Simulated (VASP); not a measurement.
# MnPt3 (Pm-3m) in VASP: single point with PBEsol

Aim: the single point of MnPt3 with PBEsol.

Program: VASP 6.6.1. These are calculated values, not measurements. Logs are shortened: lines on timing, memory, paths and dates and some standing lists are left out, and cuts for length are marked.

## 1. The cell of the first run

Symmetry: Pm-3m, No. 221, cubic system. The conventional cell has a = 3.873 Å, b = 3.873 Å, c = 3.873 Å, α = 90.00°, β = 90.00°, γ = 90.00°. Within 3.6 Å of Mn (site symmetry m-3m) lie 12 Pt at 2.74 Å. Within 3.6 Å of Pt (site symmetry 4/mmm) lie 4 Mn at 2.74 Å and 8 Pt at 2.74 Å.

## 2. Single point, PBEsol, collinear spin, ferromagnetic start

File INCAR:

```
  PREC = Accurate
  ENCUT = 500
  EDIFF = 1E-6
  ISMEAR = 0
  SIGMA = 0.1
  LREAL = False
  LASPH = True
  NELM = 200
  ALGO = Normal
  ISIF = 2
  LWAVE = False
  LCHARG = True
  ISPIN = 2
  MAGMOM = 4.18 0.16 0.16 0.16
  LORBIT = 11
  LMAXMIX = 4
  GGA = PS
  LELF = True
  LVHAR = True
  NBANDS = 34
  GGA_COMPAT = False
```

File KPOINTS:

```
regular mesh
0
Gamma
  12 12 12
```

File POSCAR:

```
MnPt3
1.0
    3.8730970258      0.0000000000      0.0000000000
    0.0000000000      3.8730970258      0.0000000000
    0.0000000000      0.0000000000      3.8730970258
Mn Pt
1 3
Direct
    0.0000000000      0.0000000000      0.0000000000
    0.0000000000      0.5000000000      0.5000000000
    0.5000000000      0.0000000000      0.5000000000
    0.5000000000      0.5000000000      0.0000000000
```

Potentials or basis: VASP PAW PBE potentials, release 64 (Mn_pv, Pt).

Launch:

```
> cat potpaw_PBE.64/Mn_pv/POTCAR potpaw_PBE.64/Pt/POTCAR > POTCAR
> mpirun -np 1 vasp_std > vasp.out
```

OUTCAR:

```text
PREC = Accurate
   ENCUT = 500
   EDIFF = 1E-6
   ISMEAR = 0
   LREAL = False
   LASPH = True
   NELM = 200
   ISIF = 2
   ISPIN = 2
   LORBIT = 11
   GGA = PS

 ion  position               nearest neighbor table
   1  0.000  0.000  0.000-   2 2.74   3 2.74   4 2.74   2 2.74   3 2.74   2 2.74   4 2.74   2 2.74
                             3 2.74   4 2.74   3 2.74   4 2.74
   2  0.000  0.500  0.500-   1 2.74   3 2.74   4 2.74   1 2.74   4 2.74   1 2.74   3 2.74   1 2.74
                             3 2.74   4 2.74   4 2.74   3 2.74
   3  0.500  0.000  0.500-   1 2.74   2 2.74   4 2.74   1 2.74   4 2.74   2 2.74   4 2.74   4 2.74
                             1 2.74   2 2.74   1 2.74   2 2.74
   4  0.500  0.500  0.000-   1 2.74   2 2.74   3 2.74   2 2.74   3 2.74   1 2.74   3 2.74   3 2.74
                             1 2.74   2 2.74   2 2.74   1 2.74

  LATTYP: Found a simple cubic cell.
 ALAT       =     3.8730970258

  Lattice vectors:

 A1 = (   3.8730970258,   0.0000000000,   0.0000000000)
 A2 = (   0.0000000000,   3.8730970258,   0.0000000000)
 A3 = (   0.0000000000,   0.0000000000,   3.8730970258)

Analysis of symmetry for initial positions (statically):
=====================================================================
 Subroutine PRICEL returns:
 Original cell was already a primitive cell.

 Routine SETGRP: Setting up the symmetry group for a
 simple cubic supercell.

 Subroutine GETGRP returns: Found 48 space group operations
 (whereof 48 operations were pure point group operations)
 out of a pool of 48 trial point group operations.

The static configuration has the point symmetry O_h .

Analysis of symmetry for dynamics (positions and initial velocities):
=====================================================================
 Subroutine PRICEL returns:
 Original cell was already a primitive cell.

 Routine SETGRP: Setting up the symmetry group for a
 simple cubic supercell.

 Subroutine GETGRP returns: Found 48 space group operations
 (whereof 48 operations were pure point group operations)
 out of a pool of 48 trial point group operations.

The dynamic configuration has the point symmetry O_h .

Analysis of structural, dynamic, and magnetic symmetry:
=====================================================================
 Subroutine PRICEL returns:
 Original cell was already a primitive cell.

 Routine SETGRP: Setting up the symmetry group for a
 simple cubic supercell.

 Subroutine GETGRP returns: Found 48 space group operations
 (whereof 48 operations were pure point group operations)
 out of a pool of 48 trial point group operations.

The overall configuration has the point symmetry O_h .

 Subroutine INISYM returns: Found 48 space group operations
 (whereof 48 operations are pure point group operations),
 and found     1 'primitive' translations

----------------------------------------------------------------------------------------

                                     Primitive cell

  volume of cell :      58.0999

  direct lattice vectors                    reciprocal lattice vectors
     3.873097026  0.000000000  0.000000000     0.258191311  0.000000000  0.000000000
     0.000000000  3.873097026  0.000000000     0.000000000  0.258191311  0.000000000
     0.000000000  0.000000000  3.873097026     0.000000000  0.000000000  0.258191311

  length of vectors
     3.873097026  3.873097026  3.873097026     0.258191311  0.258191311  0.258191311

  position of ions in fractional coordinates (direct lattice)
     0.000000000  0.000000000  0.000000000
     0.000000000  0.500000000  0.500000000
     0.500000000  0.000000000  0.500000000
     0.500000000  0.500000000  0.000000000

  ion indices of the primitive-cell ions
   primitive index   ion index
                 1           1
                 2           2
                 3           3
                 4           4

----------------------------------------------------------------------------------------

 KPOINTS: regular mesh

Automatic generation of k-mesh.
 Grid dimensions read from file:
 generate k-points for:   12   12   12

 Generating k-lattice:

  Cartesian coordinates                     Fractional coordinates (reciprocal lattice)
     0.021515943  0.000000000  0.000000000     0.083333333  0.000000000  0.000000000
     0.000000000  0.021515943  0.000000000     0.000000000  0.083333333  0.000000000
     0.000000000  0.000000000  0.021515943     0.000000000  0.000000000  0.083333333

  Length of vectors
     0.021515943  0.021515943  0.021515943

  Shift w.r.t. Gamma in fractional coordinates (k-lattice)
     0.000000000  0.000000000  0.000000000

 Subroutine IBZKPT returns following result:
 ===========================================

 Found     84 irreducible k-points:

 Following reciprocal coordinates:
            Coordinates               Weight
  0.000000  0.000000  0.000000      1.000000
  0.083333  0.000000  0.000000      6.000000
  0.166667  0.000000  0.000000      6.000000
  0.250000  0.000000  0.000000      6.000000
  0.333333  0.000000  0.000000      6.000000
  0.416667  0.000000  0.000000      6.000000
[... 16 lines left out ...]
  0.333333  0.333333  0.000000     12.000000
  0.416667  0.333333  0.000000     24.000000
 [... further k-points ...]
   k-points           NKPTS =     84   k-points in BZ     NKDIM =     84   number of bands    NBANDS=     34
   number of dos      NEDOS =    301   number of ions     NIONS =      4
   total plane-waves  NPLWV =  21952
   dimension x,y,z NGX =    28 NGY =   28 NGZ =   28
   dimension x,y,z NGXF=    56 NGYF=   56 NGZF=   56
   ions per type =               1   3
   NGX,Y,Z   is equivalent  to a cutoff of  12.02, 12.02, 12.02 a.u.
   NGXF,Y,Z  is equivalent  to a cutoff of  24.04, 24.04, 24.04 a.u.
 SYSTEM =  unknown system
   PREC   = accura    normal or accurate (medium, high low for compatibility)
   ISTART =      0    job   : 0-new  1-cont  2-samecut
   ICHARG =      2    charge: 1-file 2-atom 10-const
   ISPIN  =      2    spin polarized calculation?
   LNONCOLLINEAR =      F non collinear calculations
   LSORBIT =      F    spin-orbit coupling
   LASPH  =      T    aspherical Exc in radial PAW
   ENCUT  =  500.0 eV  36.75 Ry    6.06 a.u.   7.06  7.06  7.06*2*pi/ulx,y,z
   NELM   =    200;   NELMIN=  2; NELMDL= -5     # of ELM steps
   EDIFF  = 0.1E-05   stopping-criterion for ELM
   LREAL  =      F    real-space projection
   EDIFFG = 0.1E-04   stopping-criterion for IOM
   NSW    =      0    number of steps for IOM
   IBRION =     -1    ionic relax: 0-MD 1-quasi-New 2-CG
   NFREE  =      0    steps in history (QN), initial steepest desc. (CG)
   ISIF   =      2    stress and relaxation
   ISYM   =      2    0-nonsym 1-usesym 2-fastsym
   POTIM  = 0.5000    time-step for ionic-motion
   TEBEG  =    0.0;   TEEND  =   0.0 temperature during run
   PSTRESS=    0.0 pullay stress
   NELECT =      43.0000    total number of electrons
   NUPDOWN=      -1.0000    fix difference up-down
   EMIN   =  10.00;   EMAX   =-10.00  energy-range for DOS
   EFERMI =   0.00;   METHOD = LEGACY
   ISMEAR =     0;   SIGMA  =   0.10  broadening in eV -4-tet -1-fermi 0-gaus
   EFERMI_NEDOS =   21; number of points for ismear=-14 and -15
   IALGO  =     38    algorithm
   IMIX   =      4    mixing-type and parameters
     AMIX     =   0.40;   BMIX     =  1.00
     AMIX_MAG =   1.60;   BMIX_MAG =  1.00
  volume/ion in A,a.u.               =      14.52        98.02
  Fermi-wavevector in a.u.,A,eV,Ry     =   1.480833  2.798368 29.835738  2.192865
  Thomas-Fermi vector in A             =   2.594818
   LORBIT       =     11    0 simple, 1 ext, 2 COOP (PROOUT), +10 PAW based schemes
   GGA     = PS    functional components
   LHFCALC =     F    Hartree Fock is set to
   AEXX    =    0.0000 exact exchange contribution
   IVDW    =     0    specifies the selected vdW correction
   LEPSILON=     F    determine dielectric tensor
   LRPA    =     F    only Hartree local field effects (RPA)
 spin polarized calculation
 Gauss-broadening in eV      SIGMA  =   0.10
  energy-cutoff  :      500.00
  volume of cell :       58.10
 maximum number of plane-waves:      1498
   NGX = 15   NGY = 15   NGZ = 15

 number of electron      42.9999965 magnetization       4.1836035

 Free energy of the ion-electron system (eV)
  ---------------------------------------------------
  ext. energy  EPLUGINS =         0.00000000
  ---------------------------------------------------
  free energy    TOTEN  =       -31.86317783 eV

  energy without entropy =      -31.84802916  energy(sigma->0) =      -31.85560349

 E-fermi :  10.6155     XC(G=0): -13.4773

 val. band max:       10.6113588804   @ k =   0.4167   0.1667   0.1667
 cond. band min:      10.6216686596   @ k =   0.4167   0.1667   0.0833
 fundamental gap:      0.0103097792
 Fermi energy:        10.6154646579

 spin component 1

 k-point     1 :       0.0000    0.0000    0.0000
  band No.  band energies     occupation
      1     -38.9912      1.00000
      2     -38.9912      1.00000
      3     -38.9912      1.00000
      4       0.5919      1.00000
      5       3.4131      1.00000
      6       4.0520      1.00000
[... 25 lines left out ...]
     32      21.6981      0.00000
     33      21.6981      0.00000

 k-point     2 :       0.0833    0.0000    0.0000
  band No.  band energies     occupation
      1     -38.9915      1.00000
      2     -38.9913      1.00000
      3     -38.9913      1.00000
      4       0.6840      1.00000
      5       3.4735      1.00000
      6       4.0804      1.00000
[... 25 lines left out ...]
     32      21.7588      0.00000
     33      21.9400      0.00000
[... 754 lines left out ...]
     32      22.5206      0.00000
     33      23.2673      0.00000

 k-point    24 :       0.4167    0.3333    0.0000
  band No.  band energies     occupation
      1     -38.9939      1.00000
      2     -38.9933      1.00000
      3     -38.9922      1.00000
      4       3.6107      1.00000
      5       4.7347      1.00000
      6       5.1998      1.00000
[... 25 lines left out ...]
     32      22.3383      0.00000
     33      23.9527      0.00000

 [... further k-points ...]

 spin component 2

 k-point     1 :       0.0000    0.0000    0.0000
  band No.  band energies     occupation
      1     -35.0696      1.00000
      2     -35.0696      1.00000
      3     -35.0696      1.00000
      4       0.7292      1.00000
      5       3.5522      1.00000
      6       4.4260      1.00000
[... 25 lines left out ...]
     32      22.1682      0.00000
     33      22.1682      0.00000

 k-point     2 :       0.0833    0.0000    0.0000
  band No.  band energies     occupation
      1     -35.0700      1.00000
      2     -35.0697      1.00000
      3     -35.0697      1.00000
      4       0.8212      1.00000
      5       3.6126      1.00000
      6       4.4461      1.00000
[... 25 lines left out ...]
     32      22.2143      0.00000
     33      22.5149      0.00000
[... 754 lines left out ...]
     32      22.9962      0.00000
     33      23.7539      0.00000

 k-point    24 :       0.4167    0.3333    0.0000
  band No.  band energies     occupation
      1     -35.0733      1.00000
      2     -35.0725      1.00000
      3     -35.0710      1.00000
      4       3.7254      1.00000
      5       4.9000      1.00000
      6       5.4243      1.00000
[... 25 lines left out ...]
     32      22.7188      0.00000
     33      24.3748      0.00000

 [... further k-points ...]

 [bands above 33 left out]

------------------------ aborting loop because EDIFF is reached ----------------------------------------

  FORCE on cell =-STRESS in cart. coord.  units (eV):
  Direction    XX          YY          ZZ          XY          YZ          ZX
  --------------------------------------------------------------------------------------
  -------------------------------------------------------------------------------------
  Total       -0.0808129     -0.0808129     -0.0808129      0.0000000     -0.0000000      0.0000000
  in kB       -2.2285187     -2.2285187     -2.2285187      0.0000000     -0.0000000      0.0000000
  external PRESSURE =      -2.2285187 kB  Pullay stress =       0.0000000 kB

 VOLUME and BASIS-vectors are now :
 -----------------------------------------------------------------------------
  energy-cutoff  :      500.00
  volume of cell :       58.10
      direct lattice vectors                 reciprocal lattice vectors
     3.873097026  0.000000000  0.000000000     0.258191311  0.000000000  0.000000000
     0.000000000  3.873097026  0.000000000     0.000000000  0.258191311  0.000000000
     0.000000000  0.000000000  3.873097026     0.000000000  0.000000000  0.258191311

 POSITION                                       TOTAL-FORCE (eV/Angst)
 -----------------------------------------------------------------------------------
      0.00000      0.00000      0.00000         0.000000      0.000000      0.000000
      0.00000      1.93655      1.93655         0.000000      0.000000      0.000000
      1.93655      0.00000      1.93655         0.000000      0.000000      0.000000
      1.93655      1.93655      0.00000         0.000000      0.000000      0.000000
 -----------------------------------------------------------------------------------
    total drift:                               -0.000000      0.000000      0.000000

  FREE ENERGIE OF THE ION-ELECTRON SYSTEM (eV)
  ---------------------------------------------------
  free  energy   TOTEN  =       -31.8631778251 eV

  energy  without entropy=      -31.8480291564  energy(sigma->0) =      -31.85560349

 total charge

# of ion       s       p       d       tot
------------------------------------------
    1        0.299   6.260   4.967  11.526
    2        0.678   0.653   8.050   9.382
    3        0.678   0.653   8.050   9.382
    4        0.678   0.653   8.050   9.382
--------------------------------------------------
tot          2.334   8.219  29.118  39.671

 magnetization (x)

# of ion       s       p       d       tot
------------------------------------------
    1        0.016   0.031   3.646   3.693
    2       -0.019  -0.031   0.168   0.119
    3       -0.019  -0.031   0.168   0.119
    4       -0.019  -0.031   0.168   0.119
--------------------------------------------------
tot         -0.040  -0.061   4.150   4.048
```

Run time: 4.3 min. Hardware: 1 thread of Intel Xeon Platinum 8259CL at 2.50GHz (Skylake/Cascade Lake), shared host; peak memory 0.34 GiB.

What came out:

```yaml
Free_energy: -31.8632 eV
Pressure: -0.2 GPa
Net_moment: 4.18 μB per cell
Site_moments: Mn +3.69; Pt +0.12 μB
Valence_electrons_inside_the_program's_atomic_spheres: Mn 11.53; Pt 9.38
```

Caveat: the PAW data sets were made with another functional, which shifts forces and pressure a little; spin-orbit coupling is left out, which moves the levels of the heavy elements.
